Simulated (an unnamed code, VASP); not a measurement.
## MoP: VASP beside the unnamed code

Wanted: the spread between two codes on one cell, functional and k mesh. The cell is taken from a series of runs on this material, whose earlier steps may have relaxed, scaled, displaced or heated it; both programs get it as it stands.

Method: plane waves, with VASP 6.6.1 beside it; PBE with D3(BJ) and PBEsol, in the unnamed code.

### 1. Set-up

It takes space group P-6m2 (No. 187, hexagonal). Conventional cell: a = 3.199 Å, b = 3.199 Å, c = 3.175 Å, α = 90.00°, β = 90.00°, γ = 120.00°. Nearest to Mo lie 6 P at 2.44 Å. Nearest to P lie 6 Mo at 2.44 Å. Farther neighbours are not listed.

Coordinates:

```cif
data_structure
_symmetry_space_group_name_H-M 'P 1'
_symmetry_Int_Tables_number 1
_cell_length_a 3.1987
_cell_length_b 3.1987
_cell_length_c 3.1749
_cell_angle_alpha 90.000
_cell_angle_beta 90.000
_cell_angle_gamma 120.000
_cell_volume 28.13
loop_
_atom_site_label
_atom_site_type_symbol
_atom_site_fract_x
_atom_site_fract_y
_atom_site_fract_z
_atom_site_occupancy
Mo1 Mo 0.00000 0.00000 0.00000 1
P2 P 0.33333 0.66667 0.50000 1
```

### 2. The unnamed code: zone-centre phonons, PBE with D3(BJ)

The unnamed code runs on its default PAW (the set named soft_2) files.

Second derivatives magnify differences that forces hide, and they need a tight electronic threshold.

input.yaml reads:

```yaml
crystal:
  lattice:
    - [3.1987042789, 0.0, 0.0]
    - [-1.5993521394, 2.7701591647, 0.0]
    - [0.0, 0.0, 3.1748690132]
  atoms:
    - { symbol: Mo, position: [0.0, 0.0, 0.0] }
    - { symbol: P, position: [0.3333333333, 0.6666666667, 0.5] }
kpoints:
  mp_grid: { grid: [15, 15, 16] }
hamiltonian:
  xc: pbe
  dispersion: d3bj
scf:
  occupations: { method: methfessel_paxton, width: 0.2 }
output:
  eigenvalues: true
phonons:
  method: dfpt
```

On the command line:

```sh
$ dft run input.yaml --threads 4 --pin off --max-ram 14336MiB --backend cpu --events-out ev --progress --plain --runs-dir out
```

Numbers of over 12 decimals in the logs are rounded to 6 here.

The program printed:

```text
zone centre: on kpoints.mp_grid the ground state, and the responses unless they are solved on pairs of k-points, stand on 576 of the mesh's 3600 k-points, reduced under 4 symmetry operations, with k and −k counted as one. Each operation leaves every solved displacement unchanged or reverses it
Engine: dft, aarch64-unknown-linux-gnu
Pseudopotentials: kind: paw
Pseudopotential: Mo, paw, valence charge 14, recommended cutoff 420 eV (normal), Mo.paw
Pseudopotential: P, paw, valence charge 5, recommended cutoff 420 eV (normal), P.paw
Functional definition: PBE
  parameter kappa = 0.804
  parameter beta = 0.066725
  exchange = pbe_x(kappa = kappa, mu = beta*pi^2/3)
  correlation = pbe_c(beta = beta)
Crystal: 2 atoms, lattice volume = 28.132 Å³
Basis set: ecut = 420 eV, 551 PW (Γ), exchange–correlation on 48×48×48 points (8 copies of the dense FFT grid, shifted against one another)
Bands: 14, of which v1, the nominal top of the filled ones, is band 10 counted from 1 (9 counted from 0)
Symmetry: 12 space group operations
k-points: 576 of 3600 (irreducible under 4 space group operations, time reversal used)
Non-local potential: Mo, projectors of the file, l = 0: 3, l = 1: 2, l = 2: 2, l = 3: 1
Non-local potential: P, projectors of the file, l = 0: 2, l = 1: 2, l = 2: 2
PAW form: soft (Blöchl's): semilocal exchange-correlation on the pseudo side does not see the compensation charge
PAW one-centre angular grid: Mo, 590 points (default); XC on 64 Gauss nodes
PAW one-centre angular grid: P, 110 points (default); XC on 64 Gauss nodes
Initial density: superposition of atomic densities (neutral atoms: chi_scale 0, normalization atom), corrected by the library's trained network
Initial wavefunctions: pseudopotential atomic-orbital guess
Functional: x = pbe(κ = 0.804, μ = 0.219515), c = pbe(β = 0.066725)
SCF iter   1: F=—  HF=-5714.328807 eV  |F-HF|=—  |Δ(HF+E_count)|=         —  Δρ=6.89e-3  dr2=5.63e-3  ethr=1.77e-3  ⟨swp⟩=5.0  Hψ=46279  notcnv=0
preconditioner: auto → none  [metal: Δε(μ)=0.017 eV  Ē_g=8.975 eV  σ=0.200 eV  W_gap=0.07  n_scr=8 (ndim 8)  ℏωp=23.2 eV  f_vac=0.000  D(μ)=0.82/eV (n_scr^D=8)  sad-step TF]
SCF iter   2: F=—  HF=-5714.329781 eV  |F-HF|=—  |Δ(HF+E_count)|=   9.75e-4  S|Δr|=    0.00e0  Δρ=4.08e-3  dr2=2.38e-3  ethr=2.96e-5  ⟨swp⟩=1.0  Hψ=12700  notcnv=0
SCF iter   3: F=—  HF=-5714.330307 eV  |F-HF|=—  |Δ(HF+E_count)|=   5.25e-4  S|Δr|=    0.00e0  Δρ=3.11e-4  dr2=1.70e-5  ethr=1.25e-5  ⟨swp⟩=2.1  Hψ=11158  notcnv=0
SCF iter   4: F=—  HF=-5714.330307 eV  |F-HF|=—  |Δ(HF+E_count)|=   1.43e-7  S|Δr|=    0.00e0  Δρ=6.88e-5  dr2=8.31e-7  ethr=8.94e-8  ⟨swp⟩=2.0  Hψ=13200  notcnv=0
SCF iter   5: F=—  HF=-5714.330307 eV  |F-HF|=—  |Δ(HF+E_count)|=   7.05e-7  S|Δr|=    0.00e0  Δρ=1.46e-5  dr2=4.53e-8  ethr=4.37e-9  ⟨swp⟩=2.6  Hψ=12348  notcnv=0
SCF iter   6: F=—  HF=-5714.330307 eV  |F-HF|=—  |Δ(HF+E_count)|=   1.18e-8  S|Δr|=    0.00e0  Δρ=2.50e-6  dr2=1.32e-9  ethr=2.38e-10  ⟨swp⟩=2.6  Hψ=11094  notcnv=0
SCF iter   7: F=—  HF=-5714.330307 eV  |F-HF|=—  |Δ(HF+E_count)|=  2.42e-10  S|Δr|=    0.00e0  Δρ=4.00e-7  dr2=4.08e-11  ethr=6.97e-12  ⟨swp⟩=2.6  Hψ=11981  notcnv=0
SCF iter   8: F=-5714.330307 eV  HF=-5714.330307 eV  |F-HF|=1.82e-12  |Δ(HF+E_count)|=  2.73e-12  S|Δr|=    0.00e0  Δρ=2.92e-8  dr2=1.58e-13  ethr=1.00e-12  ⟨swp⟩=6.2  Hψ=32864  notcnv=0
SCF 1 converged in 8 iterations: F = -5714.330307 eV  dr2 = 1.58e-13
  greatest PAW one-centre occupation: 0.998 electrons in one spin orbital (limit 2), on the Mo atom at site 0 (counted from 0), in its partial waves of l = 0
DFPT response loops at Γ: preconditioner auto → Kerker (q_TF=auto, 2.556 Å⁻¹) (partly filled bands, converged f_vac=0.000); β = 1.00, the filter's whole step (`scf.mixing.beta` (0.50) is not read by the response loops under this deck's `scf.mixing.preconditioner`; to damp them name `kerker` or `kerker_dos`, under which they read `scf.mixing.beta`, and type it under 1.00, their step now; both keys bind the ground state too); Broyden in place of MSR1
SCF converged after 8 iterations
Stability not checked: this state was not tested for a lower state beside it, because cold or Methfessel-Paxton smearing, or corrected tetrahedra, fill the levels in a way that the test cannot read (fill_not_monotonic; see scf.lower_state_search)
Free energy (F): -5714.330307 eV
Harris-Foulkes:  -5714.330307 eV  (|F-HF|=1.82e-12)
Internal energy: -5714.329778 eV  (E = F + TS)
E sigma→0 (E₀):  -5714.330175 eV
Entropy (-TS):   -0.000529 eV (-0.265 meV/atom)
Fermi energy:    17.673845 eV
--- Per-component energies (eV) ---
  E_band       = -55.270166
  E_kinetic    = 518.960554
  E_local      = -1010.618084  (includes V_loc(G=0)·N_el)
  E_nonlocal   = 176.496900
  E_hartree    = 352.863804
  E_xc         = -248.084936
  E_vxc        = -293.992737  (∫ρ·V_xc dr)
  E_paw        = -3770.950717  (= ΣΔE_a)
  E_vpaw       = -151.844463  (= ΣTr[D̂ρ^β])
  E_aug_tail   = 0.000051  (compensation charges beyond the density's cutoff)
  E_ewald      = -1731.712656
  E_disp       = -1.284693  (pairwise vdW)
  E_smearing   = -0.000529  (= −TS)
  E_closure    = -0.000000  (closes the sum)
  Σ components = -5714.330307   (vs F -5714.330307, Δ=0.00e0)
--- Band table (eV; the first three rows and the last of 576) ---
  k-point 0: bands = [... 6 lower, 14.3262, 14.3262, 16.9674, 17.9667, 17.9667, 21.9125, 21.9125, 23.3169]
  k-point 1: bands = [... 6 lower, 14.3567, 14.3567, 16.9315, 17.7935, 17.7935, 22.0575, 22.0575, 23.3690]
  k-point 2: bands = [... 6 lower, 14.4451, 14.4451, 16.9042, 17.3775, 17.3775, 22.3110, 22.3110, 23.5177]
  k-point 575: bands = [... 6 lower, 11.6102, 14.1885, 15.6786, 19.3565, 19.6075, 20.7359, 23.8248, 23.8308]
--- Phonons (Γ-DFPT): 4 representative perturbations + reference, on 576 of 3600 k-points (Σ response iterations 12) ---
  k mesh reduced under 4 symmetry operations, with k and −k counted as one. Each operation leaves every solved displacement unchanged or reverses it
  ASR residual: 1.589e-5 → 0.000e0 eV/Å²; symmetrization residual: 4.279e-6 eV/Å²
  pairwise dispersion correction: d3bj (s6 = 1.0, s8 = 0.7875, a1 = 0.4289, a2_bohr = 4.4407), with the weights of each atom's references fixed at the reference crystal's, and the forces and stress that the weights' published response gives there kept as a pressure on the atom's counted neighbours (hamiltonian.dispersion)
  ASR residual per site (eV/Å²): 1.55e-5 1.59e-5
  Γ frequencies (cm⁻¹): 0.00 0.00 0.00 414.45 414.45 418.95
  non-analytic LO–TO correction: not included (Born effective charges unavailable; polar crystals: no LO–TO splitting at Γ)
```

Run time: 25 s. Hardware: 4 threads of Arm Neoverse V1, shared host; peak memory 0.89 GiB.

Reading the cycles: dr2 is the Hartree energy of the density residual (eV), the measure of convergence; HF is the Harris–Foulkes estimate of the energy, which meets the free energy F at convergence.

### 3. VASP: zone-centre phonons, PBE with D3(BJ)

The same cell, functional, mesh and smearing now go to VASP, with its own data sets.

Lines of VASP's logs that name or quote its potential files are left out.

INCAR reads:

```
SYSTEM = MoP
PREC = Accurate
ENCUT = 500
EDIFF = 1E-08
NELM = 120
ISMEAR = 1
SIGMA = 0.2
LREAL = .FALSE.
ALGO = Normal
GGA = PE
IVDW = 12
NBANDS = 15
LASPH = .TRUE.
LORBIT = 11
LWAVE = .FALSE.
LCHARG = .FALSE.
ISIF = 2
IBRION = 6
NFREE = 2
POTIM = 0.015
NSW = 1
GGA_COMPAT = .FALSE.
KPAR = 2
```

POSCAR reads:

```
MoP
1.0
    3.1987042789      0.0000000000      0.0000000000
   -1.5993521394      2.7701591647      0.0000000000
    0.0000000000      0.0000000000      3.1748690132
Mo P
1 1
Direct
    0.0000000000      0.0000000000      0.0000000000
    0.3333333333      0.6666666667      0.5000000000
```

KPOINTS reads:

```
Automatic mesh
0
Gamma
15 15 16
0 0 0
```

PAW data sets: Mo_sv and P (PBE family, release 64).

On the command line:

```sh
$ mpirun -np 2 vasp_std
```

The program printed:

```text
[banner, memory and clock lines left out]
running    2 mpi-ranks, on    1 nodes
 distrk:  each k-point on    1 cores,    2 groups
 distr:  one band on    1 cores,    1 groups

 POSCAR found type information on POSCAR MoP
 POSCAR found :  2 types and       2 ions
 LDA part: xc-table for (Slater+PW92), standard interpolation
 POSCAR, INCAR and KPOINTS ok, starting setup
 FFT: planning ... GRIDC
 FFT: planning ... GRID_SOFT
 FFT: planning ... GRID
 WAVECAR not read
 entering main loop
       N       E                     dE             d eps       ncg     rms          rms(c)
DAV:   1     0.114810150650E+03    0.11481E+03   -0.97815E+03  7314   0.117E+03
DAV:   2    -0.163150826232E+02   -0.13113E+03   -0.12807E+03  9012   0.322E+02
DAV:   3    -0.186262658295E+02   -0.23112E+01   -0.22934E+01  8879   0.413E+01
DAV:   4    -0.186371292477E+02   -0.10863E-01   -0.10862E-01  8851   0.321E+00
DAV:   5    -0.186372197433E+02   -0.90496E-04   -0.90493E-04  8991   0.278E-01    0.228E+01
DAV:   6    -0.176907265497E+02    0.94649E+00   -0.40087E+00  7997   0.170E+01    0.555E+00
DAV:   7    -0.176563762287E+02    0.34350E-01   -0.18714E-01  7486   0.376E+00    0.415E+00
DAV:   8    -0.176462536885E+02    0.10123E-01   -0.27419E-02  9257   0.137E+00    0.305E-01
DAV:   9    -0.176462110180E+02    0.42670E-04   -0.58739E-04  8060   0.227E-01    0.182E-01
DAV:  10    -0.176462446310E+02   -0.33613E-04   -0.20384E-04  8942   0.139E-01    0.268E-02
DAV:  11    -0.176462444583E+02    0.17271E-06   -0.15410E-05  8172   0.379E-02    0.174E-02
DAV:  12    -0.176462441731E+02    0.28523E-06   -0.88244E-07  8921   0.755E-03    0.148E-03
DAV:  13    -0.176462440016E+02    0.17148E-06   -0.38437E-08  8032   0.183E-03    0.848E-04
DAV:  14    -0.176462439964E+02    0.52278E-08   -0.27314E-09  4590   0.445E-04
   1 F= -.18930618E+02 E0= -.18930444E+02  d E =-.520176E-03
[... from here on, the cycles between the ionic steps are left out ...]
   2 F= -.18928955E+02 E0= -.18928780E+02  d E =-.525286E-03
   3 F= -.18928955E+02 E0= -.18928780E+02  d E =-.525291E-03
   4 F= -.18928918E+02 E0= -.18928740E+02  d E =-.534082E-03
   5 F= -.18928918E+02 E0= -.18928740E+02  d E =-.534086E-03
   6 F= -.18928954E+02 E0= -.18928778E+02  d E =-.525294E-03
   7 F= -.18928954E+02 E0= -.18928778E+02  d E =-.525289E-03
   8 F= -.18928917E+02 E0= -.18928739E+02  d E =-.534086E-03
 Finite differences progress:
  Degree of freedom:   4/  4
  Displacement:        1/  2
  Total:               7/  8
 bond charge predicted
       N       E                     dE             d eps       ncg     rms          rms(c)
DAV:   1    -0.176447549714E+02   -0.21361E-03   -0.29706E-01 11791   0.244E+00    0.227E-01
DAV:   2    -0.176446883241E+02    0.66647E-04   -0.83730E-03 13457   0.625E-01    0.750E-02
DAV:   3    -0.176445384189E+02    0.14991E-03   -0.51231E-04 12975   0.163E-01    0.267E-02
DAV:   4    -0.176445417799E+02   -0.33610E-05   -0.48921E-05 13730   0.544E-02    0.179E-02
DAV:   5    -0.176445414728E+02    0.30706E-06   -0.15049E-06 13324   0.158E-02    0.305E-03
DAV:   6    -0.176445413674E+02    0.10539E-06   -0.42274E-07 13863   0.492E-03    0.157E-03
DAV:   7    -0.176445413694E+02   -0.20204E-08   -0.55743E-08 12274   0.228E-03
   9 F= -.18928917E+02 E0= -.18928739E+02  d E =-.534085E-03
 Finite differences progress:
  Degree of freedom:   4/  4
  Displacement:        2/  2
  Total:               8/  8
```

OUTCAR, selected parts (step 3):

```text
ion  position               nearest neighbor table
   1  0.000  0.000  0.000-   2 2.44   2 2.44   2 2.44   2 2.44   2 2.44   2 2.44
   2  0.333  0.667  0.500-   1 2.44   1 2.44   1 2.44   1 2.44   1 2.44   1 2.44

  LATTYP: Found a hexagonal cell.
 ALAT       =     3.1987042789
 C/A-ratio  =     0.9925484622

 Subroutine GETGRP returns: Found 12 space group operations
 (whereof 12 operations were pure point group operations)

The static configuration has the point symmetry D_3h.

 Found    243 irreducible k-points:

   k-points           NKPTS =    243   k-points in BZ     NKDIM =    243   number of bands    NBANDS=     15

   dimension x,y,z NGX =    24 NGY =   24 NGZ =   24
   dimension x,y,z NGXF=    48 NGYF=   48 NGZF=   48

   ENCUT  =  500.0 eV  36.75 Ry    6.06 a.u.   5.83  5.83  5.79*2*pi/ulx,y,z

   NELECT =      19.0000    total number of electrons

 k-points in reciprocal lattice and weights: Automatic mesh
   0.00000000  0.00000000  0.00000000       0.000
   0.06666667  0.00000000  0.00000000       0.002
   0.13333333  0.00000000  0.00000000       0.002
   0.20000000  0.00000000  0.00000000       0.002
   0.26666667  0.00000000  0.00000000       0.002
   0.33333333  0.00000000  0.00000000       0.002
   0.40000000 -0.00000000  0.00000000       0.002
   0.46666667  0.00000000  0.00000000       0.002
   0.06666667  0.06666667  0.00000000       0.002
[...]
0.33333333  0.26666667  0.50000000       0.003
   0.33333333  0.33333333  0.50000000       0.001

 Edisp (eV)   -1.28438

 average (electrostatic) potential at core
       1 -69.6161       2 -77.0371

 E-fermi :  12.2270

 k-point     1 :       0.0000    0.0000    0.0000
  band No.  band energies     occupation
    ...
      5      -1.8299      2.00000
      6       7.9297      2.00000
      7       8.8755      2.00000
      8       8.8755      2.00000
      9      11.5214      2.00001
     10      12.5203     -0.05821
     11      12.5203     -0.05821
     12      16.4670      0.00000
     13      16.4670      0.00000
     14      17.8802      0.00000
    ...

 k-point     2 :       0.0667    0.0000    0.0000
  band No.  band energies     occupation
    ...
      5      -1.7455      2.00000
      6       7.8998      2.00000
      7       8.7859      2.00000
      8       8.9489      2.00000
      9      11.0119      2.00000
     10      12.4851     -0.06969
     11      13.0939     -0.00000
     12      16.0953     -0.00000
     13      16.2953      0.00000
     14      18.1823      0.00000
    ...

 k-point     3 :       0.1333    0.0000    0.0000
  band No.  band energies     occupation
    ...
      5      -1.4985      2.00000
      6       7.6737      2.00000
      7       8.6996      2.00000
      8       9.1622      2.00000
      9      10.2806      2.00000
     10      12.3878      0.01770
     11      14.0035     -0.00000
     12      15.2887     -0.00000
     13      15.8811     -0.00000
     14      18.8801      0.00000
    ...

 Edisp (eV)   -1.28438

  Total       0.03026     0.03026     0.02828     0.00000     0.00000    -0.00000
  in kB       1.72357     1.72357     1.61081     0.00000     0.00000    -0.00000
  external pressure =        1.69 kB  Pullay stress =        0.00 kB

  energy-cutoff  :      500.00
  volume of cell :       28.13
      direct lattice vectors                 reciprocal lattice vectors
     3.198704279  0.000000000  0.000000000     0.312626587  0.180495044  0.000000000
    -1.599352139  2.770159165  0.000000000     0.000000000  0.360990088  0.000000000
     0.000000000  0.000000000  3.174869013     0.000000000  0.000000000  0.314973624

 POSITION                                       TOTAL-FORCE (eV/Angst)
 -----------------------------------------------------------------------------------
      0.00000      0.00000      0.00000         0.000000      0.000000     -0.226580
     -0.00000      1.84677      1.57243        -0.000000      0.000000      0.226580
 -----------------------------------------------------------------------------------
    total drift:                               -0.000000     -0.000000      0.000108

  FREE ENERGIE OF THE ION-ELECTRON SYSTEM (eV)
  ---------------------------------------------------
  free  energy   TOTEN  =       -18.9289174872 eV

  energy  without entropy=      -18.9283834026  energy(sigma->0) =      -18.92873946

 Eigenvectors and eigenvalues of the dynamical matrix
 ----------------------------------------------------

   1 f  =   12.558070 THz    78.904681 2PiTHz  418.892127 cm-1    51.935981 meV
             X         Y         Z           dx          dy          dz
      0.000000  0.000000  0.000000     0.000000    0.000000   -0.494052
     -0.000000  1.846773  1.587435    -0.000000    0.000000    0.869432

   2 f  =   12.424705 THz    78.066725 2PiTHz  414.443551 cm-1    51.384428 meV
             X         Y         Z           dx          dy          dz
      0.000000  0.000000  0.000000     0.412281    0.272073    0.000000
     -0.000000  1.846773  1.587435    -0.725705   -0.478908    0.000000

   3 f  =   12.424705 THz    78.066725 2PiTHz  414.443551 cm-1    51.384428 meV
             X         Y         Z           dx          dy          dz
      0.000000  0.000000  0.000000     0.272073   -0.412281    0.000000
     -0.000000  1.846773  1.587435    -0.478908    0.725705    0.000000

   4 f/i=    0.000469 THz     0.002950 2PiTHz    0.015660 cm-1     0.001942 meV
             X         Y         Z           dx          dy          dz
      0.000000  0.000000  0.000000    -0.000000    0.000000    0.869432
     -0.000000  1.846773  1.587435     0.000000    0.000000    0.494052

   5 f/i=    0.000807 THz     0.005068 2PiTHz    0.026907 cm-1     0.003336 meV
             X         Y         Z           dx          dy          dz
      0.000000  0.000000  0.000000    -0.782363    0.379354   -0.000000
     -0.000000  1.846773  1.587435    -0.444469    0.215515    0.000000

   6 f/i=    0.000807 THz     0.005068 2PiTHz    0.026907 cm-1     0.003336 meV
             X         Y         Z           dx          dy          dz
      0.000000  0.000000  0.000000     0.379354    0.782363    0.000000
     -0.000000  1.846773  1.587435     0.215515    0.444469    0.000000

 ELASTIC MODULI CONTR FROM IONIC RELAXATION (kBar)
 Direction    XX          YY          ZZ          XY          YZ          ZX
 --------------------------------------------------------------------------------
 XX        -261.4577    261.4577     -0.0000     -0.0000      0.0000      0.0000
 YY         261.4577   -261.4577      0.0000     -0.0000      0.0000     -0.0000
 ZZ          -0.0000      0.0000     -0.0000      0.0000      0.0000     -0.0000
 XY          -0.0000     -0.0000      0.0000   -261.4577      0.0000      0.0000
 YZ           0.0000      0.0000      0.0000      0.0000      0.0000      0.0000
 ZX           0.0000     -0.0000     -0.0000      0.0000      0.0000     -0.0000
 --------------------------------------------------------------------------------

 total charge
# of ion       s       p       d       tot
------------------------------------------
    1        2.278   6.202   4.161  12.641
    2        1.015   1.526   0.000   2.540
--------------------------------------------------
tot          3.293   7.728   4.161  15.181

[... 3 further parts left out ...]
```

CONTCAR:

```
MoP
   1.00000000000000
     3.1987042789000002    0.0000000000000000    0.0000000000000000
    -1.5993521394000001    2.7701591646999999    0.0000000000000000
     0.0000000000000000    0.0000000000000000    3.1748690131999999
  Mo              P
     1     1
Direct
     0.0000000000000000    0.0000000000000000    0.0000000000000000
     0.3333333332999970    0.6666666667000029    0.4952753956343913
```

This run has no spin polarisation. Its electron count is odd, so without a moment it is a metal by construction. The last energy, forces, stress and levels in OUTCAR belong to the last displaced cell, not to the cell of POSCAR.

Levels, forces or a CONTCAR printed for this step are those of its last displaced cell, not of the structure at rest.

### 4. Differences

Known differences besides the potentials themselves: the cutoff is 420 eV in the unnamed code and 500 eV in VASP; the unnamed code takes the dispersion share of the force constants at frozen C6 weights, VASP differentiates the full forces; VASP uses finite displacements, the unnamed code perturbation theory. Total energies have different zeros and are not compared.

Both answers:

```tsv
quantity	unnamed code	VASP	difference
optical mode 1 to 2 (cm⁻¹)	414.4	414.4	+0.00 %
optical mode 3 (cm⁻¹)	418.9	418.9	+0.01 %
```

Modes are paired by rising frequency, not by their patterns, so a pair may set unlike modes beside each other; they are those without the splitting of longitudinal modes.

[end of part 1 of 2]

[Lines on the potential files, build, host, timing and source positions are cut from VASP's logs without a mark.]

[Logs are printed without paths, hosts, clocks, repeated set-up lines and the standing remarks that a program may print on its own settings, such as how far it seeks lower states.]

[Hosts, paths, dates, database ids (printed as entryN), source tags and the programs' standing remarks are cut or masked in the printed files.]

[VASP runs that did not converge can be left out without a line of their own.]
